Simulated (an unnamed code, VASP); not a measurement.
Si in VASP and in the unnamed code

Contents of INCAR:

```
SYSTEM = Si
PREC = Accurate ; ENCUT = 520
EDIFF = 1E-7 ; ISMEAR = 0
SIGMA = 0.05 ; LREAL = .False.
LASPH = .True. ; NELM = 80
ALGO = Normal ; ISIF = 2
LWAVE = .False. ; LCHARG = .True.
GGA = PE ; LELF = .True.
LVHAR = .True. ; NBANDS = 16
```

KPOINTS

```
Automatic mesh
0
Gamma
  12 12 6
  0 0 0
```

Contents of POSCAR:

```
Si
1.0
    3.7261315656      0.0000000000      0.0000000000
   -1.8630657828      3.2269245936      0.0000000000
    0.0000000000      0.0000000000      6.7986996546
Si
4
Direct
    0.3333333333      0.6666666667      0.0487915372
    0.6666666667      0.3333333333      0.5487915372
    0.3333333333      0.6666666667      0.4512084628
    0.6666666667      0.3333333333      0.9512084628
```

Input for the unnamed code:

```yaml
crystal:
  lattice:
    - [3.7261315656, 0.0, 0.0]
    - [-1.8630657828, 3.2269245936, 0.0]
    - [0.0, 0.0, 6.7986996546]
  atoms:
    - { symbol: Si, position: [0.3333333333, 0.6666666667, 0.0487915372] }
    - { symbol: Si, position: [0.6666666667, 0.3333333333, 0.5487915372] }
    - { symbol: Si, position: [0.3333333333, 0.6666666667, 0.4512084628] }
    - { symbol: Si, position: [0.6666666667, 0.3333333333, 0.9512084628] }
basis:
  ecutwfc: 420
kpoints:
  mp_grid: { grid: [12, 12, 6] }
hamiltonian:
  xc: pbe
  pseudopotentials: { kind: paw, paw: { folder: soft_1 } }
scf:
  occupations: { method: gaussian, width: 0.05 }
output:
  forces: true
  stress: true
  eigenvalues: true
```

Alike in both runs: task single point; functional PBE; k mesh 12 × 12 × 6; occupations gaussian, width 0.05 eV; no spin polarisation.

```csv
,VASP,unnamed code
version,VASP 6.6.1,unnamed code
potentials or method,"VASP PAW PBE potentials, release 64 (Si)","scalar-relativistic, plane waves, PAW"
plane-wave cutoff (eV),520,420
valence electrons in the cell,16,16
```

VASP gave:

- least direct gap on the mesh (eV): 0.00
- pressure (GPa): 4.9
- largest component of the traceless stress (GPa): 15.38
- rms of the force components (eV/Å): 1.170

Task: What did the unnamed code give for the same quantities?

Result: Least direct gap on the mesh (eV): 0.01; pressure (GPa): 5.0; largest component of the traceless stress (GPa): 15.37; rms of the force components (eV/Å): 1.173.

Atom by atom the forces differ by 0.002 eV/Å (rms over components).

Caveats: forces of over 1 eV/Å show positions far from the minimum, so gaps and moduli don't describe the material at rest.

Run times:

- unnamed code: 4 s of wall time on 2 threads of an Arm Neoverse N1, started by `dft run input.yaml --threads 2 --pin off --max-ram 4096MiB --backend cpu --events-out ev --progress --plain --runs-dir out`.

Each run was timed once on a shared host, so it is rough. A time includes anything else that the run computed. The unnamed code was a development build.
